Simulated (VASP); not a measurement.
LaAs: single point with PBE

The system is LaAs.

```
CELL_PARAMETERS angstrom
0.00000 3.10306 3.10306
3.10306 0.00000 3.10306
3.10306 3.10306 0.00000
ATOMIC_POSITIONS crystal
La 0.00000 0.00000 0.00000
As 0.50000 0.50000 0.50000
```

```yaml
Program: VASP 6.6.1
Task: single point
Functional: PBE
Potentials_or_basis: VASP PAW PBE potentials, release 64 (La, As)
Cutoff: 520 eV
k_mesh: 9 × 9 × 9
Occupations: gaussian, width 0.1023 eV
Spin: no spin polarisation
Dipole_correction: no
Further_INCAR_settings: ALGO = Fast; EDIFF = 1e-06; NBANDS = 15
```

The pressure is -0.4 GPa and the band gap on the k mesh is none (metal or under the smearing width).

Levels at points of the mesh, in eV from the Fermi level:
| k point | band 4 | band 5 | band 6 | band 7 | band 8 | band 9 | band 10 | band 11 | band 12 | band 13 |
| --- | --- | --- | --- | --- | --- | --- | --- | --- | --- | --- |
| (0.00, 0.00, 0.00) | -15.71 | -9.80 | 0.10 | 0.10 | 0.10 | 1.66 | 1.66 | 1.66 | 2.32 | 2.49 |

Run time: 52 s on 1 thread of AMD EPYC 9R45 96-Core Processor (Zen 5), on a shared host, peak memory 0.21 GiB.

The run has no spin-orbit coupling, so splittings on La are missing.
